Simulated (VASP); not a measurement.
# A VASP study of VO2 (PBEsol + U): structure first, properties next, part 13 of 14

What structure does VO2 take at this level, and what are its properties? The start is a cell from a database of measured crystal structures.

VASP 6.6.1, plane waves and PAW; the level of theory is named at each step.

Still holding for the runs below: The magnetic order is the lowest of the few collinear ones that converged above; longer or canted patterns were not tried.

So far, gap on the k-mesh (eV): step 2 (magnetic order: ferromagnetic) 1.48; step 9 (full relaxation (PBEsol + U)) 1.29; step 10 (second relaxation) 1.25; step 11 (single point with fields (PBEsol + U)) 1.25; step 13 (total and projected DOS (PBEsol + U)) 1.20.

The database entry behind the starting cell differs from later determinations by our own check (a about 0.6 % short), so it need not match the best structure at ambient conditions.

### Step 15. Volume scan with PBEsol + U, volume scale 0.94

Level of this step: PBEsol, DFT+U (V d 5 eV), spin-polarised from a ferromagnetic start; plane waves and PAW (V_sv, O) (VASP).

An equation of state needs energies on both sides of the minimum, all on one mesh and cutoff.

INCAR reads:

```
SYSTEM = VO2
PREC = Accurate
ENCUT = 520
EDIFF = 1E-06
NELM = 100
ISMEAR = 0
SIGMA = 0.05
LREAL = .FALSE.
ALGO = Normal
GGA = PS
NBANDS = 36
ISPIN = 2
MAGMOM = 1.089 1.089 -0.056 -0.056 -0.056 -0.056
LDAU = .TRUE.
LDAUTYPE = 2
LDAUL = 2 -1
LDAUU = 5 0
LDAUJ = 0 0
LDAUPRINT = 1
LASPH = .TRUE.
LMAXMIX = 4
LORBIT = 11
LWAVE = .FALSE.
LCHARG = .FALSE.
KPAR = 8
ISIF = 2
```

POSCAR reads:

```
VO2
1.0
    4.3861429930      0.0000000000      0.0000000000
    0.0000000000      4.3861429930      0.0000000000
    0.0000000000      0.0000000000      2.9574604940
V O
2 4
Direct
    0.0000000000      0.0000000000      0.0000000000
    0.5000000000      0.5000000000      0.5000000000
    0.3003669100      0.3003669100      0.0000000000
    0.1996330900      0.8003669100      0.5000000000
    0.6996330900      0.6996330900      0.0000000000
    0.8003669100      0.1996330900      0.5000000000
```

KPOINTS reads:

```
Automatic mesh
0
Gamma
5 5 7
0 0 0
```

PAW data sets: V_sv and O (PBE family, release 64).

The run is started by

```bash
> mpirun -np 8 vasp_std
```

Output:

```text
[... set-up lines as in an earlier step ...]
 entering main loop
       N       E                     dE             d eps       ncg     rms          rms(c)
DAV:   1     0.643842266852E+03    0.64384E+03   -0.26938E+04  3464   0.152E+03
DAV:   2    -0.927674421036E+01   -0.65312E+03   -0.61104E+03  3636   0.484E+02
DAV:   3    -0.613341028343E+02   -0.52057E+02   -0.51250E+02  3760   0.146E+02
DAV:   4    -0.621483821050E+02   -0.81428E+00   -0.81245E+00  3932   0.191E+01
DAV:   5    -0.621566349127E+02   -0.82528E-02   -0.82507E-02  3820   0.200E+00    0.498E+01
DAV:   6    -0.470631272741E+02    0.15094E+02   -0.67971E+01  4000   0.788E+01    0.188E+01
DAV:   7    -0.466067136202E+02    0.45641E+00   -0.19494E+01  3552   0.485E+01    0.204E+01
DAV:   8    -0.462142399490E+02    0.39247E+00   -0.17263E+00  3692   0.139E+01    0.835E+00
DAV:   9    -0.462016566710E+02    0.12583E-01   -0.53731E-01  3768   0.825E+00    0.215E+00
DAV:  10    -0.462890051244E+02   -0.87348E-01   -0.11302E-01  3636   0.296E+00    0.146E+00
DAV:  11    -0.463025145897E+02   -0.13509E-01   -0.16263E-02  3760   0.963E-01    0.440E-01
DAV:  12    -0.463035120931E+02   -0.99750E-03   -0.34518E-03  3844   0.590E-01    0.192E-01
DAV:  13    -0.463035428181E+02   -0.30725E-04   -0.34900E-04  3732   0.167E-01    0.821E-02
DAV:  14    -0.463036283805E+02   -0.85562E-04   -0.17366E-04  3744   0.964E-02    0.361E-02
DAV:  15    -0.463036377500E+02   -0.93695E-05   -0.14318E-05  3816   0.282E-02    0.228E-02
DAV:  16    -0.463036400573E+02   -0.23073E-05   -0.29652E-06  2952   0.172E-02    0.742E-03
DAV:  17    -0.463036400916E+02   -0.34333E-07   -0.12069E-06  2048   0.944E-03
   1 F= -.46303640E+02 E0= -.46303640E+02  d E =-.287515E-31  mag=     2.0000
```

Run time: 25 s. Hardware: 8 MPI ranks of AMD EPYC 7R43, shared host; peak memory 1.8 GiB.

OUTCAR, selected parts (step 15):

```text
   ENCUT  =  520.0 eV  38.22 Ry    6.18 a.u.   8.16  8.16  5.50*2*pi/ulx,y,z

   NELECT =      50.0000    total number of electrons

atom =   1  type =  1  l = 2

 onsite density matrix

spin component  1

  0.5566  0.0000  0.2480  0.0000 -0.0000
  0.0000  0.2218  0.0000 -0.0851  0.0000
  0.2480  0.0000  0.7779  0.0000  0.0000
  0.0000 -0.0851  0.0000  0.2218  0.0000
 -0.0000  0.0000  0.0000  0.0000  0.1571

spin component  2

  0.2422  0.0000 -0.1230  0.0000 -0.0000
  0.0000  0.1949  0.0000 -0.0864  0.0000
 -0.1230  0.0000  0.1408  0.0000  0.0000
  0.0000 -0.0864  0.0000  0.1949  0.0000
 -0.0000  0.0000  0.0000  0.0000  0.1201

 occupancies and eigenvectors

  o =  0.0585  v =  0.0000  0.0000  0.0000  0.0000  0.0000 -0.5564  0.0000 -0.8309  0.0000  0.0000      0.0000  0.0000  0.0000  0.0000  0.0000  0.0000  0.0000  0.0000  0.0000  0.0000
  o =  0.1086  v =  0.0000  0.0000  0.0000  0.0000  0.0000  0.0000 -0.7071  0.0000 -0.7071  0.0000      0.0000  0.0000  0.0000  0.0000  0.0000  0.0000  0.0000  0.0000  0.0000  0.0000
  o =  0.1201  v =  0.0000  0.0000  0.0000  0.0000  0.0000 -0.0000 -0.0000 -0.0000  0.0000 -1.0000      0.0000  0.0000  0.0000  0.0000  0.0000  0.0000  0.0000  0.0000  0.0000  0.0000
  o =  0.1367  v =  0.0000 -0.7071  0.0000 -0.7071  0.0000  0.0000  0.0000  0.0000  0.0000  0.0000      0.0000  0.0000  0.0000  0.0000  0.0000  0.0000  0.0000  0.0000  0.0000  0.0000
  o =  0.1571  v =  0.0000  0.0000 -0.0000  0.0000  1.0000  0.0000  0.0000  0.0000  0.0000  0.0000      0.0000  0.0000  0.0000  0.0000  0.0000  0.0000  0.0000  0.0000  0.0000  0.0000
  o =  0.2813  v =  0.0000  0.0000  0.0000  0.0000  0.0000  0.0000 -0.7071  0.0000  0.7071  0.0000      0.0000  0.0000  0.0000  0.0000  0.0000  0.0000  0.0000  0.0000  0.0000  0.0000
  o =  0.3068  v =  0.0000 -0.7071  0.0000  0.7071  0.0000  0.0000  0.0000  0.0000  0.0000  0.0000      0.0000  0.0000  0.0000  0.0000  0.0000  0.0000  0.0000  0.0000  0.0000  0.0000
  o =  0.3245  v =  0.0000  0.0000  0.0000  0.0000  0.0000 -0.8309  0.0000  0.5564  0.0000  0.0000      0.0000  0.0000  0.0000  0.0000  0.0000  0.0000  0.0000  0.0000  0.0000  0.0000
  o =  0.3957  v = -0.8389  0.0000  0.5443  0.0000  0.0000  0.0000  0.0000  0.0000  0.0000  0.0000      0.0000  0.0000  0.0000  0.0000  0.0000  0.0000  0.0000  0.0000  0.0000  0.0000
  o =  0.9389  v = -0.5443 -0.0000 -0.8389  0.0000 -0.0000  0.0000  0.0000  0.0000  0.0000  0.0000      0.0000  0.0000  0.0000  0.0000  0.0000  0.0000  0.0000  0.0000  0.0000  0.0000

atom =   2  type =  1  l = 2

 onsite density matrix

spin component  1

  0.5566  0.0000 -0.2480  0.0000  0.0000
  0.0000  0.2218  0.0000  0.0851  0.0000
 -0.2480  0.0000  0.7779  0.0000 -0.0000
  0.0000  0.0851  0.0000  0.2218  0.0000
  0.0000  0.0000 -0.0000  0.0000  0.1571

spin component  2

  0.2422  0.0000  0.1230  0.0000 -0.0000
  0.0000  0.1949  0.0000  0.0864  0.0000
  0.1230  0.0000  0.1408  0.0000 -0.0000
  0.0000  0.0864  0.0000  0.1949  0.0000
 -0.0000  0.0000 -0.0000  0.0000  0.1201

 occupancies and eigenvectors

  o =  0.0585  v =  0.0000  0.0000  0.0000  0.0000  0.0000 -0.5564  0.0000  0.8309  0.0000  0.0000      0.0000  0.0000  0.0000  0.0000  0.0000  0.0000  0.0000  0.0000  0.0000  0.0000
  o =  0.1086  v =  0.0000  0.0000  0.0000  0.0000  0.0000  0.0000 -0.7071  0.0000  0.7071 -0.0000      0.0000  0.0000  0.0000  0.0000  0.0000  0.0000  0.0000  0.0000  0.0000  0.0000
  o =  0.1201  v =  0.0000  0.0000  0.0000  0.0000  0.0000 -0.0000 -0.0000  0.0000  0.0000 -1.0000      0.0000  0.0000  0.0000  0.0000  0.0000  0.0000  0.0000  0.0000  0.0000  0.0000
  o =  0.1367  v =  0.0000  0.7071  0.0000 -0.7071  0.0000  0.0000  0.0000  0.0000  0.0000  0.0000      0.0000  0.0000  0.0000  0.0000  0.0000  0.0000  0.0000  0.0000  0.0000  0.0000
  o =  0.1571  v =  0.0000 -0.0000  0.0000  0.0000  1.0000  0.0000  0.0000  0.0000  0.0000  0.0000      0.0000  0.0000  0.0000  0.0000  0.0000  0.0000  0.0000  0.0000  0.0000  0.0000
  o =  0.2813  v =  0.0000  0.0000  0.0000  0.0000  0.0000  0.0000  0.7071  0.0000  0.7071  0.0000      0.0000  0.0000  0.0000  0.0000  0.0000  0.0000  0.0000  0.0000  0.0000  0.0000
  o =  0.3068  v =  0.0000  0.7071  0.0000  0.7071  0.0000  0.0000  0.0000  0.0000  0.0000  0.0000      0.0000  0.0000  0.0000  0.0000  0.0000  0.0000  0.0000  0.0000  0.0000  0.0000
  o =  0.3245  v =  0.0000  0.0000  0.0000  0.0000  0.0000 -0.8309  0.0000 -0.5564  0.0000  0.0000      0.0000  0.0000  0.0000  0.0000  0.0000  0.0000  0.0000  0.0000  0.0000  0.0000
  o =  0.3957  v = -0.8389 -0.0000 -0.5443  0.0000  0.0000  0.0000  0.0000  0.0000  0.0000  0.0000      0.0000  0.0000  0.0000  0.0000  0.0000  0.0000  0.0000  0.0000  0.0000  0.0000
  o =  0.9389  v = -0.5443  0.0000  0.8389  0.0000 -0.0000  0.0000  0.0000  0.0000  0.0000  0.0000      0.0000  0.0000  0.0000  0.0000  0.0000  0.0000  0.0000  0.0000  0.0000  0.0000

 E-fermi :   6.1188

 spin component 1
 k-point     1 :       0.0000    0.0000    0.0000
  band No.  band energies     occupation
    ...
     22       4.2773      1.00000
     23       4.7227      1.00000
     24       5.1490      1.00000
     25       5.1490      1.00000
     26       5.7213      1.00000
     27       7.3895      0.00000
     28       7.4886      0.00000
     29       7.4886      0.00000
     30       8.5114      0.00000
     31       9.7663      0.00000
    ...

 k-point     2 :       0.2000    0.0000    0.0000
  band No.  band energies     occupation
    ...
     22       4.3215      1.00000
     23       4.3605      1.00000
     24       4.6695      1.00000
     25       5.0336      1.00000
     26       5.5307      1.00000
     27       7.6888      0.00000
     28       7.7015      0.00000
     29       7.8079      0.00000
     30       9.0129      0.00000
     31       9.5541      0.00000
    ...

  Total        5.9148974      5.9148974      6.6928843     -0.0000000      0.0000000      0.0000000
  in kB      166.5609832    166.5609832    188.4687614     -0.0000000      0.0000000      0.0000000
  external PRESSURE =     173.8635759 kB  Pullay stress =       0.0000000 kB

 POSITION                                       TOTAL-FORCE (eV/Angst)
 -----------------------------------------------------------------------------------
      0.00000      0.00000      0.00000         0.000000      0.000000      0.000000
      2.19307      2.19307      1.47873         0.000000      0.000000      0.000000
      1.31745      1.31745      0.00000        -0.042188     -0.042188     -0.000000
      0.87562      3.51052      1.47873         0.042188     -0.042188     -0.000000
      3.06869      3.06869      0.00000         0.042188      0.042188      0.000000
      3.51052      0.87562      1.47873        -0.042188      0.042188      0.000000
 -----------------------------------------------------------------------------------
    total drift:                                0.000000      0.000000      0.000000

  FREE ENERGIE OF THE ION-ELECTRON SYSTEM (eV)
  ---------------------------------------------------
  free  energy   TOTEN  =       -46.3036400916 eV

  energy  without entropy=      -46.3036400916  energy(sigma->0) =      -46.30364009

 magnetization (x)
# of ion       s       p       d       tot
------------------------------------------
    1        0.015   0.014   1.040   1.069
    2        0.015   0.014   1.040   1.069
    3       -0.002  -0.043   0.000  -0.045
    4       -0.002  -0.043   0.000  -0.045
    5       -0.002  -0.043   0.000  -0.045
    6       -0.002  -0.043   0.000  -0.045
--------------------------------------------------
tot          0.021  -0.143   2.079   1.957

[... 5 parts as in an earlier step ...]

[... 16 further parts left out ...]
```

The scan keeps the cell's shape and the fractional positions fixed.

This step gave:

```yaml
bands: 36
irreducible_k_points: 24
free_energy_toten: -46.30 eV
fermi_energy: 6.119 eV
pressure: 17.39 GPa
conduction_bottom_at_k: 0.4, 0, 0.4286
gap_on_the_k_mesh: 1.413 eV
least_direct_gap_on_the_k_mesh: 1.668 eV
```

The pressure here is 17.39 GPa.

### Step 16. Volume scan with PBEsol + U, volume scale 0.96

INCAR is that of step 15.

POSCAR: that of step 15 with these lines changed.

```diff
@@ -2,5 +2,5 @@
 1.0
-    4.3861429930      0.0000000000      0.0000000000
-    0.0000000000      4.3861429930      0.0000000000
-    0.0000000000      0.0000000000      2.9574604940
+    4.4170323416      0.0000000000      0.0000000000
+    0.0000000000      4.4170323416      0.0000000000
+    0.0000000000      0.0000000000      2.9782883668
 V O
```

KPOINTS is that of step 15.

The run is started by

```bash
> mpirun -np 8 vasp_std
```

Output:

```text
[... set-up lines as in an earlier step ...]
 entering main loop
       N       E                     dE             d eps       ncg     rms          rms(c)
DAV:   1     0.636405852263E+03    0.63641E+03   -0.27101E+04  3464   0.151E+03
DAV:   2    -0.926394173644E+01   -0.64567E+03   -0.60649E+03  3636   0.480E+02
DAV:   3    -0.615487222627E+02   -0.52285E+02   -0.51454E+02  3852   0.145E+02
DAV:   4    -0.624024419897E+02   -0.85372E+00   -0.85192E+00  3872   0.193E+01
DAV:   5    -0.624113298393E+02   -0.88878E-02   -0.88860E-02  3852   0.202E+00    0.479E+01
DAV:   6    -0.474072807783E+02    0.15004E+02   -0.69524E+01  3996   0.784E+01    0.199E+01
DAV:   7    -0.468043474513E+02    0.60293E+00   -0.21185E+01  3576   0.500E+01    0.199E+01
DAV:   8    -0.463870726550E+02    0.41727E+00   -0.18322E+00  3724   0.138E+01    0.856E+00
DAV:   9    -0.463092451446E+02    0.77828E-01   -0.61595E-01  3840   0.888E+00    0.222E+00
DAV:  10    -0.463966854840E+02   -0.87440E-01   -0.12122E-01  3652   0.299E+00    0.155E+00
DAV:  11    -0.464114945149E+02   -0.14809E-01   -0.17610E-02  3780   0.105E+00    0.453E-01
DAV:  12    -0.464125214761E+02   -0.10270E-02   -0.47684E-03  3840   0.662E-01    0.189E-01
DAV:  13    -0.464125684700E+02   -0.46994E-04   -0.36981E-04  3732   0.169E-01    0.881E-02
DAV:  14    -0.464126740359E+02   -0.10557E-03   -0.21591E-04  3684   0.109E-01    0.349E-02
DAV:  15    -0.464126843668E+02   -0.10331E-04   -0.17123E-05  3872   0.304E-02    0.228E-02
DAV:  16    -0.464126872364E+02   -0.28697E-05   -0.38024E-06  3360   0.189E-02    0.674E-03
DAV:  17    -0.464126874060E+02   -0.16957E-06   -0.11073E-06  2080   0.831E-03
   1 F= -.46412687E+02 E0= -.46412687E+02  d E =-.275865E-13  mag=     2.0000
```

It took 27 s on 8 MPI ranks; peak memory 1.8 GiB.

Parts of OUTCAR (step 16):

```text
   ENCUT  =  520.0 eV  38.22 Ry    6.18 a.u.   8.21  8.21  5.54*2*pi/ulx,y,z

   NELECT =      50.0000    total number of electrons

atom =   1  type =  1  l = 2

 onsite density matrix

spin component  1

  0.5526  0.0000  0.2503  0.0000 -0.0000
  0.0000  0.2185  0.0000 -0.0832  0.0000
  0.2503  0.0000  0.7760  0.0000 -0.0000
  0.0000 -0.0832  0.0000  0.2185  0.0000
 -0.0000  0.0000 -0.0000  0.0000  0.1568

spin component  2

  0.2369  0.0000 -0.1209  0.0000 -0.0000
  0.0000  0.1906  0.0000 -0.0843  0.0000
 -0.1209  0.0000  0.1369  0.0000 -0.0000
  0.0000 -0.0843  0.0000  0.1906  0.0000
 -0.0000  0.0000 -0.0000  0.0000  0.1181

 occupancies and eigenvectors

  o =  0.0561  v =  0.0000  0.0000  0.0000  0.0000  0.0000 -0.5558 -0.0000 -0.8313  0.0000 -0.0000      0.0000  0.0000  0.0000  0.0000  0.0000  0.0000  0.0000  0.0000  0.0000  0.0000
  o =  0.1063  v =  0.0000  0.0000  0.0000  0.0000  0.0000  0.0000 -0.7071  0.0000 -0.7071  0.0000      0.0000  0.0000  0.0000  0.0000  0.0000  0.0000  0.0000  0.0000  0.0000  0.0000
  o =  0.1181  v =  0.0000  0.0000  0.0000  0.0000  0.0000 -0.0000  0.0000 -0.0000  0.0000  1.0000      0.0000  0.0000  0.0000  0.0000  0.0000  0.0000  0.0000  0.0000  0.0000  0.0000
  o =  0.1353  v =  0.0000 -0.7071  0.0000 -0.7071  0.0000  0.0000  0.0000  0.0000  0.0000  0.0000      0.0000  0.0000  0.0000  0.0000  0.0000  0.0000  0.0000  0.0000  0.0000  0.0000
  o =  0.1568  v =  0.0000 -0.0000 -0.0000  0.0000 -1.0000  0.0000  0.0000  0.0000  0.0000  0.0000      0.0000  0.0000  0.0000  0.0000  0.0000  0.0000  0.0000  0.0000  0.0000  0.0000
  o =  0.2749  v =  0.0000  0.0000  0.0000  0.0000  0.0000  0.0000  0.7071  0.0000 -0.7071 -0.0000      0.0000  0.0000  0.0000  0.0000  0.0000  0.0000  0.0000  0.0000  0.0000  0.0000
  o =  0.3017  v =  0.0000  0.7071  0.0000 -0.7071 -0.0000  0.0000  0.0000  0.0000  0.0000  0.0000      0.0000  0.0000  0.0000  0.0000  0.0000  0.0000  0.0000  0.0000  0.0000  0.0000
  o =  0.3177  v =  0.0000  0.0000  0.0000  0.0000  0.0000 -0.8313 -0.0000  0.5558  0.0000 -0.0000      0.0000  0.0000  0.0000  0.0000  0.0000  0.0000  0.0000  0.0000  0.0000  0.0000
  o =  0.3901  v = -0.8389 -0.0000  0.5443  0.0000 -0.0000  0.0000  0.0000  0.0000  0.0000  0.0000      0.0000  0.0000  0.0000  0.0000  0.0000  0.0000  0.0000  0.0000  0.0000  0.0000
  o =  0.9384  v = -0.5443  0.0000 -0.8389  0.0000  0.0000  0.0000  0.0000  0.0000  0.0000  0.0000      0.0000  0.0000  0.0000  0.0000  0.0000  0.0000  0.0000  0.0000  0.0000  0.0000

atom =   2  type =  1  l = 2

 onsite density matrix

spin component  1

  0.5526  0.0000 -0.2503  0.0000 -0.0000
  0.0000  0.2185  0.0000  0.0832  0.0000
 -0.2503  0.0000  0.7760  0.0000  0.0000
  0.0000  0.0832  0.0000  0.2185  0.0000
 -0.0000  0.0000  0.0000  0.0000  0.1568

spin component  2

  0.2369  0.0000  0.1209  0.0000 -0.0000
  0.0000  0.1906  0.0000  0.0843  0.0000
  0.1209  0.0000  0.1369  0.0000  0.0000
  0.0000  0.0843  0.0000  0.1906  0.0000
 -0.0000  0.0000  0.0000  0.0000  0.1181

 occupancies and eigenvectors

  o =  0.0561  v =  0.0000  0.0000  0.0000  0.0000  0.0000 -0.5558 -0.0000  0.8313  0.0000 -0.0000      0.0000  0.0000  0.0000  0.0000  0.0000  0.0000  0.0000  0.0000  0.0000  0.0000
  o =  0.1063  v =  0.0000  0.0000  0.0000  0.0000  0.0000  0.0000  0.7071  0.0000 -0.7071 -0.0000      0.0000  0.0000  0.0000  0.0000  0.0000  0.0000  0.0000  0.0000  0.0000  0.0000
  o =  0.1181  v =  0.0000  0.0000  0.0000  0.0000  0.0000 -0.0000  0.0000  0.0000  0.0000  1.0000      0.0000  0.0000  0.0000  0.0000  0.0000  0.0000  0.0000  0.0000  0.0000  0.0000
  o =  0.1353  v =  0.0000  0.7071  0.0000 -0.7071 -0.0000  0.0000  0.0000  0.0000  0.0000  0.0000      0.0000  0.0000  0.0000  0.0000  0.0000  0.0000  0.0000  0.0000  0.0000  0.0000
  o =  0.1568  v =  0.0000 -0.0000  0.0000  0.0000 -1.0000  0.0000  0.0000  0.0000  0.0000  0.0000      0.0000  0.0000  0.0000  0.0000  0.0000  0.0000  0.0000  0.0000  0.0000  0.0000
  o =  0.2749  v =  0.0000  0.0000  0.0000  0.0000  0.0000  0.0000 -0.7071  0.0000 -0.7071  0.0000      0.0000  0.0000  0.0000  0.0000  0.0000  0.0000  0.0000  0.0000  0.0000  0.0000
  o =  0.3017  v =  0.0000 -0.7071  0.0000 -0.7071  0.0000  0.0000  0.0000  0.0000  0.0000  0.0000      0.0000  0.0000  0.0000  0.0000  0.0000  0.0000  0.0000  0.0000  0.0000  0.0000
  o =  0.3177  v =  0.0000  0.0000  0.0000  0.0000  0.0000 -0.8313 -0.0000 -0.5558  0.0000 -0.0000      0.0000  0.0000  0.0000  0.0000  0.0000  0.0000  0.0000  0.0000  0.0000  0.0000
  o =  0.3901  v = -0.8389  0.0000 -0.5443  0.0000 -0.0000  0.0000  0.0000  0.0000  0.0000  0.0000      0.0000  0.0000  0.0000  0.0000  0.0000  0.0000  0.0000  0.0000  0.0000  0.0000
  o =  0.9384  v = -0.5443  0.0000  0.8389  0.0000  0.0000  0.0000  0.0000  0.0000  0.0000  0.0000      0.0000  0.0000  0.0000  0.0000  0.0000  0.0000  0.0000  0.0000  0.0000  0.0000

 E-fermi :   5.7234

 spin component 1
 k-point     1 :       0.0000    0.0000    0.0000
  band No.  band energies     occupation
    ...
     22       3.9685      1.00000
     23       4.4936      1.00000
     24       4.9198      1.00000
     25       4.9198      1.00000
     26       5.4900      1.00000
     27       7.0874      0.00000
     28       7.1916      0.00000
     29       7.1916      0.00000
     30       8.1236      0.00000
     31       9.3940      0.00000
    ...

 k-point     2 :       0.2000    0.0000    0.0000
  band No.  band energies     occupation
    ...
     22       4.0475      1.00000
     23       4.1404      1.00000
     24       4.4179      1.00000
     25       4.7756      1.00000
     26       5.3038      1.00000
     27       7.3844      0.00000
     28       7.3926      0.00000
     29       7.4999      0.00000
     30       8.6238      0.00000
     31       9.1888      0.00000
    ...

  Total        3.8048703      3.8048703      4.3137921      0.0000000      0.0000000      0.0000000
  in kB      104.9113645    104.9113645    118.9438225      0.0000000      0.0000000      0.0000000
  external PRESSURE =     109.5888505 kB  Pullay stress =       0.0000000 kB

 POSITION                                       TOTAL-FORCE (eV/Angst)
 -----------------------------------------------------------------------------------
      0.00000      0.00000      0.00000         0.000000      0.000000      0.000000
      2.20852      2.20852      1.48914         0.000000      0.000000      0.000000
      1.32673      1.32673      0.00000        -0.025642     -0.025642     -0.000000
      0.88179      3.53525      1.48914         0.025642     -0.025642     -0.000000
      3.09030      3.09030      0.00000         0.025642      0.025642      0.000000
      3.53525      0.88179      1.48914        -0.025642      0.025642      0.000000
 -----------------------------------------------------------------------------------
    total drift:                                0.000000      0.000000      0.000000

  FREE ENERGIE OF THE ION-ELECTRON SYSTEM (eV)
  ---------------------------------------------------
  free  energy   TOTEN  =       -46.4126874060 eV

  energy  without entropy=      -46.4126874060  energy(sigma->0) =      -46.41268741

 magnetization (x)
# of ion       s       p       d       tot
------------------------------------------
    1        0.015   0.014   1.047   1.075
    2        0.015   0.014   1.047   1.075
    3       -0.002  -0.046   0.000  -0.049
    4       -0.002  -0.046   0.000  -0.049
    5       -0.002  -0.046   0.000  -0.049
    6       -0.002  -0.046   0.000  -0.049
--------------------------------------------------
tot          0.020  -0.157   2.093   1.956

[... 5 parts as in an earlier step ...]

[... 16 further parts left out ...]
```

Numbers from this step:

```yaml
free_energy_toten: -46.41 eV
fermi_energy: 5.723 eV
pressure: 10.96 GPa
gap_on_the_k_mesh: 1.357 eV
least_direct_gap_on_the_k_mesh: 1.597 eV
```

The pressure falls from 17.39 to 10.96 GPa.

The run ends at a pressure of 10.96 GPa, with forces up to 0.036 eV/Å.

(Continued in part 14 of 14.)

[Lines on the potential files, build, host, timing and source positions are cut from VASP's logs without a mark.]

[Logs are printed without paths, hosts, clocks, repeated set-up lines and the standing remarks that a program may print on its own settings, such as how far it seeks lower states.]

[Hosts, paths, dates, database ids (printed as entryN), source tags and the programs' standing remarks are cut or masked in the printed files.]

[A measured line is paired with the nearest computed mode of its activity, which favours agreement.]

[In band tables of VASP the shares of atoms and orbitals are scaled to a sum of 1 inside the atoms' spheres.]
